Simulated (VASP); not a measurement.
# Ag3Au (Pm-3m) in VASP: further runs

Ag3Au is run at these levels: r2SCAN; tasks: single point.

Program: VASP 6.6.1. These are calculated values, not measurements. Logs are shortened: lines on timing, memory, paths and dates and some standing lists are left out, and cuts for length are marked.

### 1 The cell of the first run

It takes space group Pm-3m (No. 221, cubic). Conventional cell: a = 4.024 Å, b = 4.024 Å, c = 4.024 Å, α = 90.00°, β = 90.00°, γ = 90.00°. Ag (site symmetry 4/mmm) has 8 Ag at 2.85 Å and 4 Au at 2.85 Å within 3.7 Å. Within 3.7 Å of Au (site symmetry m-3m) lie 12 Ag at 2.85 Å.

### 2 Single point, r2SCAN (16.28 Å³/atom)

POSCAR

```
Ag3Au
1.0
    4.0235145657      0.0000000000      0.0000000000
    0.0000000000      4.0235145657      0.0000000000
    0.0000000000      0.0000000000      4.0235145657
Ag Au
3 1
Direct
    0.5000000000      0.0000000000      0.5000000000
    0.0000000000      0.5000000000      0.5000000000
    0.5000000000      0.5000000000      0.0000000000
    0.0000000000      0.0000000000      0.0000000000
```

INCAR.step1

```
SYSTEM = Ag3Au
PREC = Accurate ; ENCUT = 520
ISMEAR = 0 ; SIGMA = 0.1
LREAL = .FALSE. ; LASPH = .TRUE.
NELM = 60 ; NBANDS = 30
GGA = PE ; ALGO = Normal
EDIFF = 1E-4 ; LWAVE = .TRUE.
LCHARG = .FALSE.
```

INCAR.step2

```
SYSTEM = Ag3Au
PREC = Accurate ; ENCUT = 520
EDIFF = 1E-6 ; ISMEAR = 0
SIGMA = 0.1 ; LREAL = .FALSE.
LASPH = .TRUE. ; NELM = 60
ALGO = Normal ; ISIF = 2
LWAVE = .FALSE. ; LCHARG = .TRUE.
METAGGA = R2SCAN ; LMIXTAU = .TRUE.
LELF = .TRUE. ; LVHAR = .TRUE.
NBANDS = 30 ; ISTART = 1
```

KPOINTS

```
regular mesh
0
G
  10 10 10
  0 0 0
```

Potentials or basis: VASP PAW PBE potentials, release 64 (Ag, Au).

On the command line:

```
$ cat potpaw_PBE.64/Ag/POTCAR potpaw_PBE.64/Au/POTCAR > POTCAR
$ cp INCAR.step1 INCAR
$ mpirun -np 1 vasp_std > vasp.out
$ cp INCAR.step2 INCAR
$ mpirun -np 1 vasp_std > vasp.out
```

OUTCAR:

```text
SYSTEM = Ag3Au
   PREC = Accurate
   ENCUT = 520
   EDIFF = 1E-6
   ISMEAR = 0
   LREAL = .FALSE.
   LASPH = .TRUE.
   NELM = 60
   ISIF = 2
   METAGGA = R2SCAN
   ISTART = 1

 ion  position               nearest neighbor table
   1  0.500  0.000  0.500-   2 2.85   3 2.85   4 2.85   3 2.85   4 2.85   2 2.85   3 2.85   3 2.85
                             2 2.85   4 2.85   4 2.85   2 2.85
   2  0.000  0.500  0.500-   1 2.85   3 2.85   4 2.85   3 2.85   4 2.85   1 2.85   4 2.85   4 2.85
                             1 2.85   3 2.85   3 2.85   1 2.85
   3  0.500  0.500  0.000-   1 2.85   2 2.85   4 2.85   1 2.85   2 2.85   1 2.85   4 2.85   1 2.85
                             2 2.85   4 2.85   2 2.85   4 2.85
   4  0.000  0.000  0.000-   1 2.85   2 2.85   3 2.85   1 2.85   2 2.85   2 2.85   3 2.85   2 2.85
                             1 2.85   3 2.85   1 2.85   3 2.85

  LATTYP: Found a simple cubic cell.
 ALAT       =     4.0235145657

  Lattice vectors:

 A1 = (   4.0235145657,   0.0000000000,   0.0000000000)
 A2 = (   0.0000000000,   4.0235145657,   0.0000000000)
 A3 = (   0.0000000000,   0.0000000000,   4.0235145657)

Analysis of symmetry for initial positions (statically):
=====================================================================
 Subroutine PRICEL returns:
 Original cell was already a primitive cell.

 Routine SETGRP: Setting up the symmetry group for a
 simple cubic supercell.

 Subroutine GETGRP returns: Found 48 space group operations
 (whereof 48 operations were pure point group operations)
 out of a pool of 48 trial point group operations.

The static configuration has the point symmetry O_h .

Analysis of symmetry for dynamics (positions and initial velocities):
=====================================================================
 Subroutine PRICEL returns:
 Original cell was already a primitive cell.

 Routine SETGRP: Setting up the symmetry group for a
 simple cubic supercell.

 Subroutine GETGRP returns: Found 48 space group operations
 (whereof 48 operations were pure point group operations)
 out of a pool of 48 trial point group operations.

The dynamic configuration has the point symmetry O_h .

 Subroutine INISYM returns: Found 48 space group operations
 (whereof 48 operations are pure point group operations),
 and found     1 'primitive' translations
[... 89 lines left out ...]
 SYSTEM =  Ag3Au
   PREC   = accura    normal or accurate (medium, high low for compatibility)
   ISTART =      1    job   : 0-new  1-cont  2-samecut
   ICHARG =      0    charge: 1-file 2-atom 10-const
   ISPIN  =      1    spin polarized calculation?
   LNONCOLLINEAR =      F non collinear calculations
   LSORBIT =      F    spin-orbit coupling
   LASPH  =      T    aspherical Exc in radial PAW
   ENCUT  =  520.0 eV  38.22 Ry    6.18 a.u.   7.48  7.48  7.48*2*pi/ulx,y,z
   NELM   =     60;   NELMIN=  2; NELMDL=  0     # of ELM steps
   EDIFF  = 0.1E-05   stopping-criterion for ELM
   LREAL  =      F    real-space projection
   EDIFFG = 0.1E-04   stopping-criterion for IOM
   NSW    =      0    number of steps for IOM
   IBRION =     -1    ionic relax: 0-MD 1-quasi-New 2-CG
   NFREE  =      0    steps in history (QN), initial steepest desc. (CG)
   ISIF   =      2    stress and relaxation
   ISYM   =      2    0-nonsym 1-usesym 2-fastsym
   POTIM  = 0.5000    time-step for ionic-motion
   TEBEG  =    0.0;   TEEND  =   0.0 temperature during run
   PSTRESS=    0.0 pullay stress
   NELECT =      44.0000    total number of electrons
   NUPDOWN=      -1.0000    fix difference up-down
   EMIN   =  10.00;   EMAX   =-10.00  energy-range for DOS
   EFERMI =   0.00;   METHOD = LEGACY
   ISMEAR =     0;   SIGMA  =   0.10  broadening in eV -4-tet -1-fermi 0-gaus
   EFERMI_NEDOS =   21; number of points for ismear=-14 and -15
   IALGO  =     38    algorithm
   IMIX   =      4    mixing-type and parameters
     AMIX     =   0.40;   BMIX     =  1.00
     AMIX_MAG =   1.60;   BMIX_MAG =  1.00
  volume/ion in A,a.u.               =      16.28       109.89
  Fermi-wavevector in a.u.,A,eV,Ry     =   1.436438  2.714474 28.073628  2.063353
  Thomas-Fermi vector in A             =   2.555626
   LORBIT       =      0    0 simple, 1 ext, 2 COOP (PROOUT), +10 PAW based schemes
   METAGGA = R2SCAN    functional components
   LHFCALC =     F    Hartree Fock is set to
   AEXX    =    0.0000 exact exchange contribution
   IVDW    =     0    specifies the selected vdW correction
   LEPSILON=     F    determine dielectric tensor
   LRPA    =     F    only Hartree local field effects (RPA)
 non-spin polarized calculation
 Gauss-broadening in eV      SIGMA  =   0.10
  energy-cutoff  :      520.00
  volume of cell :       65.14
 maximum number of plane-waves:      1775
 NGX is ok and might be reduce to    30
   NGX = 15   NGY = 15   NGZ = 15

 number of electron      43.9999966 magnetization

 Free energy of the ion-electron system (eV)
  ---------------------------------------------------
  ext. energy  EPLUGINS =         0.00000000
  ---------------------------------------------------
  free energy    TOTEN  =      -114.78824742 eV

  energy without entropy =     -114.78195036  energy(sigma->0) =     -114.78509889

 E-fermi :   9.3235     XC(G=0): -13.4514

 val. band max:        9.2718935714   @ k =   0.3000   0.3000   0.0000
 cond. band min:       9.3337361270   @ k =   0.2000   0.1000   0.1000
 fundamental gap:      0.0618425556
 Fermi energy:         9.3235441623

 k-point     1 :       0.0000    0.0000    0.0000
  band No.  band energies     occupation
      1       0.3498      2.00000
      2       2.0787      2.00000
      3       2.0787      2.00000
      4       2.1151      2.00000
      5       2.2499      2.00000
      6       2.2499      2.00000
[... 781 lines left out ...]
     29      20.5153      0.00000
     30      20.6088      0.00000

 [... further k-points ...]
[... 5 lines left out ...]
  --------------------------------------------------------------------------------------
  -------------------------------------------------------------------------------------
  Total        3.5703612      3.5703612      3.5703612     -0.0000000      0.0000000      0.0000000
  in kB       87.8225428     87.8225428     87.8225428     -0.0000000      0.0000000      0.0000000
  external PRESSURE =      87.8225428 kB  Pullay stress =       0.0000000 kB

 VOLUME and BASIS-vectors are now :
 -----------------------------------------------------------------------------
  energy-cutoff  :      520.00
  volume of cell :       65.14
      direct lattice vectors                 reciprocal lattice vectors
     4.023514566  0.000000000  0.000000000     0.248538929  0.000000000  0.000000000
     0.000000000  4.023514566  0.000000000     0.000000000  0.248538929  0.000000000
     0.000000000  0.000000000  4.023514566     0.000000000  0.000000000  0.248538929

 POSITION                                       TOTAL-FORCE (eV/Angst)
 -----------------------------------------------------------------------------------
      2.01176      0.00000      2.01176         0.000000      0.000000      0.000000
      0.00000      2.01176      2.01176         0.000000      0.000000      0.000000
      2.01176      2.01176      0.00000         0.000000      0.000000      0.000000
      0.00000      0.00000      0.00000         0.000000      0.000000      0.000000
 -----------------------------------------------------------------------------------
    total drift:                                0.000000      0.000000     -0.000000

  FREE ENERGIE OF THE ION-ELECTRON SYSTEM (eV)
  ---------------------------------------------------
  free  energy   TOTEN  =      -114.7882474164 eV

  energy  without entropy=     -114.7819503646  energy(sigma->0) =     -114.78509889
```

OSZICAR.step1:

```text
N       E                     dE             d eps       ncg     rms          rms(c)
DAV:   1     0.301211954732E+03    0.30121E+03   -0.22884E+04  3376   0.146E+03
DAV:   2    -0.541614286820E+01   -0.30663E+03   -0.29187E+03  3540   0.338E+02
DAV:   3    -0.124054626936E+02   -0.69893E+01   -0.69418E+01  3804   0.567E+01
DAV:   4    -0.124370812001E+02   -0.31619E-01   -0.31615E-01  3642   0.378E+00
DAV:   5    -0.124373690269E+02   -0.28783E-03   -0.28783E-03  3846   0.391E-01    0.138E+01
DAV:   6    -0.114119511123E+02    0.10254E+01   -0.26109E+00  3612   0.131E+01    0.868E+00
DAV:   7    -0.113590361065E+02    0.52915E-01   -0.87938E-02  3648   0.222E+00    0.439E+00
DAV:   8    -0.113472986135E+02    0.11737E-01   -0.61104E-03  3618   0.504E-01    0.287E-01
DAV:   9    -0.113472750868E+02    0.23527E-04   -0.11318E-04  2462   0.782E-02
   1 F= -.11347275E+02 E0= -.11343823E+02  d E =-.690471E-02
```

It took 2.6 min on 1 thread of Intel Xeon 6975P-C (Granite Rapids), shared host; peak memory 0.23 GiB.

Results:

```
Free energy            : -114.7882 eV
Pressure               : 8.8 GPa
Band gap on the k mesh : zero (bands 22 and 23 overlap by 2.18 eV)
```

Levels at points of the mesh, in eV from the Fermi level:
```tsv
k point	band 18	band 19	band 20	band 21	band 22	band 23	band 24	band 25	band 26	band 27
(0.00, 0.00, 0.00)	-2.90	-2.44	-2.44	-2.44	1.54	1.54	1.54	5.96	7.94	7.94
(0.50, 0.00, 0.00)	-3.85	-3.77	-3.35	-3.05	-2.44	6.19	6.19	6.58	6.82	6.82
(0.50, 0.50, 0.00)	-4.14	-3.82	-3.82	-1.00	-0.64	-0.64	0.13	9.57	9.74	9.89
(0.50, 0.50, 0.50)	-2.88	-2.82	-2.82	-0.61	-0.61	-0.61	-0.51	2.16	4.49	4.49
```

Caveat: the cell stands under pressure; the PAW data sets were made with another functional, which shifts forces and pressure a little; spin-orbit coupling is left out, which moves the levels of the heavy elements.

(Part 1 of 2 ends here.)
